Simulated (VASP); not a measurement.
# LaGaO3 (R-3c) in VASP: single point with LDA

Aim: the single point of LaGaO3 with LDA.

Program: VASP 6.6.1. These are calculated values, not measurements. Logs are shortened: lines on timing, memory, paths and dates and some standing lists are left out, and cuts for length are marked.

### 1 The cell of the first run

The structure is trigonal, space group R-3c (No. 167). The conventional cell has a = 5.543 Å, b = 5.543 Å, c = 13.433 Å, α = 90.00°, β = 90.00°, γ = 120.00°. La (site symmetry 32) has 12 O at 2.47 to 3.08 Å within 3.3 Å. Ga (site symmetry -3) has 6 O at 1.98 Å within 2.6 Å. O (site symmetry 2) has 2 Ga at 1.98 Å and 1 La at 2.47 Å within 2.6 Å.

### 2 Single point, LDA

File INCAR:

```
SYSTEM = LaGaO3
PREC = Accurate
ENCUT = 520
EDIFF = 1E-7
ISMEAR = -1
SIGMA = 0.1
LREAL = .False.
LASPH = .True.
NELM = 100
ALGO = Normal
ISIF = 2
LWAVE = .False.
LCHARG = .False.
NBANDS = 53
```

File KPOINTS:

```
regular mesh
0
Gamma
  4 4 4
  0 0 0
```

File POSCAR:

```
LaGaO3
1.0
    2.7714500000      1.6000974035      4.4776000000
   -2.7714500000      1.6000974035      4.4776000000
    0.0000000000     -3.2001948071      4.4776000000
La Ga O
2 2 6
Direct
    0.2500000000      0.2500000000      0.2500000000
    0.7500000000      0.7500000000      0.7500000000
    0.0000000000      0.0000000000      0.0000000000
    0.5000000000      0.5000000000      0.5000000000
    0.8048000000      0.6952000000      0.2500000000
    0.2500000000      0.8048000000      0.6952000000
    0.6952000000      0.2500000000      0.8048000000
    0.1952000000      0.3048000000      0.7500000000
    0.7500000000      0.1952000000      0.3048000000
    0.3048000000      0.7500000000      0.1952000000
```

Potentials or basis: VASP PAW LDA potentials, release 64 (La, Ga_d, O).

Started as:

```sh
$ cat potpaw_LDA.64/La/POTCAR potpaw_LDA.64/Ga_d/POTCAR potpaw_LDA.64/O/POTCAR > POTCAR
$ mpirun -np 1 vasp_std > vasp.out
```

OUTCAR:

```text
SYSTEM = LaGaO3
   PREC = Accurate
   ENCUT = 520
   EDIFF = 1E-7
   ISMEAR = -1
   LREAL = .False.
   LASPH = .True.
   NELM = 100
   ISIF = 2

 ion  position               nearest neighbor table
   1  0.250  0.250  0.250-   6 2.47   7 2.47   5 2.47  10 2.77   9 2.77  10 2.77   9 2.77   8 2.77
                             8 2.77
   2  0.750  0.750  0.750-   9 2.47  10 2.47   8 2.47   6 2.77   7 2.77   7 2.77   6 2.77   5 2.77
                             5 2.77
   3  0.000  0.000  0.000-   5 1.98   8 1.98   6 1.98   9 1.98   7 1.98  10 1.98
   4  0.500  0.500  0.500-   5 1.98   8 1.98   7 1.98  10 1.98   9 1.98   6 1.98
   5  0.805  0.695  0.250-   3 1.98   4 1.98   1 2.47   2 2.77   2 2.77
   6  0.250  0.805  0.695-   3 1.98   4 1.98   1 2.47   2 2.77   2 2.77
   7  0.695  0.250  0.805-   4 1.98   3 1.98   1 2.47   2 2.77   2 2.77
   8  0.195  0.305  0.750-   3 1.98   4 1.98   2 2.47   1 2.77   1 2.77
   9  0.750  0.195  0.305-   3 1.98   4 1.98   2 2.47   1 2.77   1 2.77
  10  0.305  0.750  0.195-   4 1.98   3 1.98   2 2.47   1 2.77   1 2.77

  LATTYP: Found a trigonal (rhomboedric) cell.
 ALAT       =     5.5036486591
 COS(alpha) =     0.4928426920

  Lattice vectors:

 A1 = (   2.7714500000,   1.6000974035,   4.4776000000)
 A2 = (  -2.7714500000,   1.6000974035,   4.4776000000)
 A3 = (   0.0000000000,  -3.2001948071,   4.4776000000)

Analysis of symmetry for initial positions (statically):
=====================================================================
 Subroutine PRICEL returns:
 Original cell was already a primitive cell.

 Routine SETGRP: Setting up the symmetry group for a
 trigonal (rhombohedral) supercell.

 Subroutine GETGRP returns: Found 12 space group operations
 (whereof  6 operations were pure point group operations)
 out of a pool of 12 trial point group operations.

The static configuration has the point symmetry S_6 .
 The point group associated with its full space group is D_3d.

Analysis of symmetry for dynamics (positions and initial velocities):
=====================================================================
 Subroutine PRICEL returns:
 Original cell was already a primitive cell.

 Routine SETGRP: Setting up the symmetry group for a
 trigonal (rhombohedral) supercell.

 Subroutine GETGRP returns: Found 12 space group operations
 (whereof  6 operations were pure point group operations)
 out of a pool of 12 trial point group operations.

The dynamic configuration has the point symmetry S_6 .
 The point group associated with its full space group is D_3d.

 Subroutine INISYM returns: Found 12 space group operations
 (whereof  6 operations are pure point group operations),
 and found     1 'primitive' translations

----------------------------------------------------------------------------------------

                                     Primitive cell

  volume of cell :     119.1379

  direct lattice vectors                    reciprocal lattice vectors
     2.771450000  1.600097403  4.477600000     0.180410976  0.104160326  0.074444643
    -2.771450000  1.600097403  4.477600000    -0.180410976  0.104160326  0.074444643
     0.000000000 -3.200194807  4.477600000     0.000000000 -0.208320651  0.074444643

  length of vectors
     5.503648659  5.503648659  5.503648659     0.221222735  0.221222735  0.221222735

  position of ions in fractional coordinates (direct lattice)
     0.250000000  0.250000000  0.250000000
     0.750000000  0.750000000  0.750000000
     0.000000000  0.000000000  0.000000000
     0.500000000  0.500000000  0.500000000
     0.804800000  0.695200000  0.250000000
     0.250000000  0.804800000  0.695200000
     0.695200000  0.250000000  0.804800000
     0.195200000  0.304800000  0.750000000
     0.750000000  0.195200000  0.304800000
     0.304800000  0.750000000  0.195200000

  ion indices of the primitive-cell ions
   primitive index   ion index
                 1           1
                 2           2
                 3           3
                 4           4
                 5           5
                 6           6
                 7           7
                 8           8
                 9           9
                10          10

----------------------------------------------------------------------------------------

 KPOINTS: regular mesh

Automatic generation of k-mesh.
 Grid dimensions read from file:
 generate k-points for:    4    4    4

 Generating k-lattice:

  Cartesian coordinates                     Fractional coordinates (reciprocal lattice)
     0.045102744  0.026040081  0.018611161     0.250000000 -0.000000000  0.000000000
    -0.045102744  0.026040081  0.018611161    -0.000000000  0.250000000  0.000000000
     0.000000000 -0.052080163  0.018611161    -0.000000000 -0.000000000  0.250000000

  Length of vectors
     0.055305684  0.055305684  0.055305684

  Shift w.r.t. Gamma in fractional coordinates (k-lattice)
     0.000000000  0.000000000  0.000000000

 Subroutine IBZKPT returns following result:
 ===========================================

 Found     13 irreducible k-points:

 Following reciprocal coordinates:
            Coordinates               Weight
  0.000000  0.000000  0.000000      1.000000
  0.250000  0.000000  0.000000      6.000000
  0.500000  0.000000  0.000000      3.000000
  0.250000  0.250000  0.000000      6.000000
  0.500000  0.250000  0.000000     12.000000
 -0.250000  0.250000  0.000000      6.000000
  0.500000  0.500000  0.000000      3.000000
  0.250000  0.250000  0.250000      2.000000
  0.500000  0.250000  0.250000      6.000000
 -0.250000  0.250000  0.250000      6.000000
  0.500000  0.500000  0.250000      6.000000
 -0.250000  0.500000  0.250000      6.000000
  0.500000  0.500000  0.500000      1.000000
   k-points           NKPTS =     13   k-points in BZ     NKDIM =     13   number of bands    NBANDS=     53
   number of dos      NEDOS =    301   number of ions     NIONS =     10
   total plane-waves  NPLWV =  74088
   dimension x,y,z NGX =    42 NGY =   42 NGZ =   42
   dimension x,y,z NGXF=    84 NGYF=   84 NGZF=   84
   ions per type =               2   2   6
   NGX,Y,Z   is equivalent  to a cutoff of  12.69, 12.69, 12.69 a.u.
   NGXF,Y,Z  is equivalent  to a cutoff of  25.37, 25.37, 25.37 a.u.
 SYSTEM =  LaGaO3
   PREC   = accura    normal or accurate (medium, high low for compatibility)
   ISTART =      0    job   : 0-new  1-cont  2-samecut
   ICHARG =      2    charge: 1-file 2-atom 10-const
   ISPIN  =      1    spin polarized calculation?
   LNONCOLLINEAR =      F non collinear calculations
   LSORBIT =      F    spin-orbit coupling
   LASPH  =      T    aspherical Exc in radial PAW
   ENCUT  =  520.0 eV  38.22 Ry    6.18 a.u.  10.23 10.23 10.23*2*pi/ulx,y,z
   NELM   =    100;   NELMIN=  2; NELMDL= -5     # of ELM steps
   EDIFF  = 0.1E-06   stopping-criterion for ELM
   LREAL  =      F    real-space projection
   EDIFFG = 0.1E-05   stopping-criterion for IOM
   NSW    =      0    number of steps for IOM
   IBRION =     -1    ionic relax: 0-MD 1-quasi-New 2-CG
   NFREE  =      0    steps in history (QN), initial steepest desc. (CG)
   ISIF   =      2    stress and relaxation
   ISYM   =      2    0-nonsym 1-usesym 2-fastsym
   POTIM  = 0.5000    time-step for ionic-motion
   TEBEG  =    0.0;   TEEND  =   0.0 temperature during run
   PSTRESS=    0.0 pullay stress
   NELECT =      84.0000    total number of electrons
   NUPDOWN=      -1.0000    fix difference up-down
   EMIN   =  10.00;   EMAX   =-10.00  energy-range for DOS
   EFERMI =   0.00;   METHOD = LEGACY
   ISMEAR =    -1;   SIGMA  =   0.10  broadening in eV -4-tet -1-fermi 0-gaus
   EFERMI_NEDOS =   21; number of points for ismear=-14 and -15
   IALGO  =     38    algorithm
   IMIX   =      4    mixing-type and parameters
     AMIX     =   0.40;   BMIX     =  1.00
     AMIX_MAG =   1.60;   BMIX_MAG =  1.00
  volume/ion in A,a.u.               =      11.91        80.40
  Fermi-wavevector in a.u.,A,eV,Ry     =   1.457084  2.753489 28.886445  2.123094
  Thomas-Fermi vector in A             =   2.573927
   LORBIT       =      0    0 simple, 1 ext, 2 COOP (PROOUT), +10 PAW based schemes
   GGA     = CA    functional components
   LHFCALC =     F    Hartree Fock is set to
   AEXX    =    0.0000 exact exchange contribution
   IVDW    =     0    specifies the selected vdW correction
   LEPSILON=     F    determine dielectric tensor
   LRPA    =     F    only Hartree local field effects (RPA)
 non-spin polarized calculation
  energy-cutoff  :      520.00
  volume of cell :      119.14
 maximum number of plane-waves:      3234
 NGX is ok and might be reduce to    42
   NGX = 21   NGY = 21   NGZ = 21

 number of electron      84.0000023 magnetization

 Free energy of the ion-electron system (eV)
  ---------------------------------------------------
  ext. energy  EPLUGINS =         0.00000000
  ---------------------------------------------------
  free energy    TOTEN  =       -80.70885043 eV

  energy without entropy =      -80.70885042  energy(sigma->0) =      -80.70885042

 E-fermi :   8.2984     XC(G=0): -12.2255

 val. band max:        6.3797605439   @ k =   0.5000   0.5000   0.0000
 cond. band min:       9.9027329799   @ k =   0.0000   0.0000   0.0000
 fundamental gap:      3.5229724360
 Fermi energy:         8.2984391428

 k-point     1 :       0.0000    0.0000    0.0000
  band No.  band energies     occupation
      1     -23.7058      2.00000
      2     -23.5267      2.00000
      3     -11.1072      2.00000
      4     -10.1237      2.00000
      5     -10.1237      2.00000
      6     -10.0064      2.00000
[... 45 lines left out ...]
     52      11.1356      0.00000
     53      11.1572      0.00000
[... 670 lines left out ...]
     52      11.0483      0.00000
     53      11.0485      0.00000

------------------------ aborting loop because EDIFF is reached ----------------------------------------

  FORCE on cell =-STRESS in cart. coord.  units (eV):
  Direction    XX          YY          ZZ          XY          YZ          ZX
  --------------------------------------------------------------------------------------
  -------------------------------------------------------------------------------------
  Total       -6.6166725     -6.6166725     -6.6109039     -0.0000000      0.0000000      0.0000000
  in kB      -88.9815998    -88.9815998    -88.9040224     -0.0000000      0.0000000      0.0000000
  external PRESSURE =     -88.9557407 kB  Pullay stress =       0.0000000 kB

 VOLUME and BASIS-vectors are now :
 -----------------------------------------------------------------------------
  energy-cutoff  :      520.00
  volume of cell :      119.14
      direct lattice vectors                 reciprocal lattice vectors
     2.771450000  1.600097403  4.477600000     0.180410976  0.104160326  0.074444643
    -2.771450000  1.600097403  4.477600000    -0.180410976  0.104160326  0.074444643
     0.000000000 -3.200194807  4.477600000     0.000000000 -0.208320651  0.074444643

 POSITION                                       TOTAL-FORCE (eV/Angst)
 -----------------------------------------------------------------------------------
      0.00000     -0.00000      3.35820        -0.000000     -0.000000      0.000000
      0.00000     -0.00000     10.07460        -0.000000     -0.000000      0.000000
      0.00000      0.00000      0.00000        -0.000000     -0.000000      0.000000
      0.00000     -0.00000      6.71640        -0.000000     -0.000000      0.000000
      0.30375      1.60010      7.83580         0.252850     -0.000000     -0.000000
     -1.53760     -0.53699      7.83580        -0.126425      0.218974      0.000000
      1.23385     -1.06310      7.83580        -0.126425     -0.218974      0.000000
     -0.30375     -1.60010      5.59700        -0.252850     -0.000000      0.000000
      1.53760      0.53699      5.59700         0.126425     -0.218974      0.000000
     -1.23385      1.06310      5.59700         0.126425      0.218974      0.000000
 -----------------------------------------------------------------------------------
    total drift:                                0.000000      0.000000     -0.000000

  FREE ENERGIE OF THE ION-ELECTRON SYSTEM (eV)
  ---------------------------------------------------
  free  energy   TOTEN  =       -80.7088504310 eV

  energy  without entropy=      -80.7088504169  energy(sigma->0) =      -80.70885042
```

Wall time 4.1 min (1 thread of AMD EPYC 7R43 (Zen 3), shared host); peak memory 0.21 GiB.

What came out:

* Free energy: -80.7089 eV
* Pressure: -8.9 GPa
* Largest force: 0.253 eV/Å
* Band gap on the k mesh: 3.52 eV, indirect (least direct gap 3.67 eV)

Forces in eV/Å, atoms in the order of the input:
```
La   0.000  0.000  0.000
La   0.000  0.000  0.000
Ga   0.000  0.000  0.000
Ga   0.000  0.000  0.000
O    0.253  0.000  0.000
O   -0.126  0.219  0.000
O   -0.126 -0.219  0.000
O   -0.253  0.000  0.000
O    0.126 -0.219  0.000
O    0.126  0.219  0.000
```

Caveat: spin-orbit coupling is left out, which moves the levels of the heavy elements.
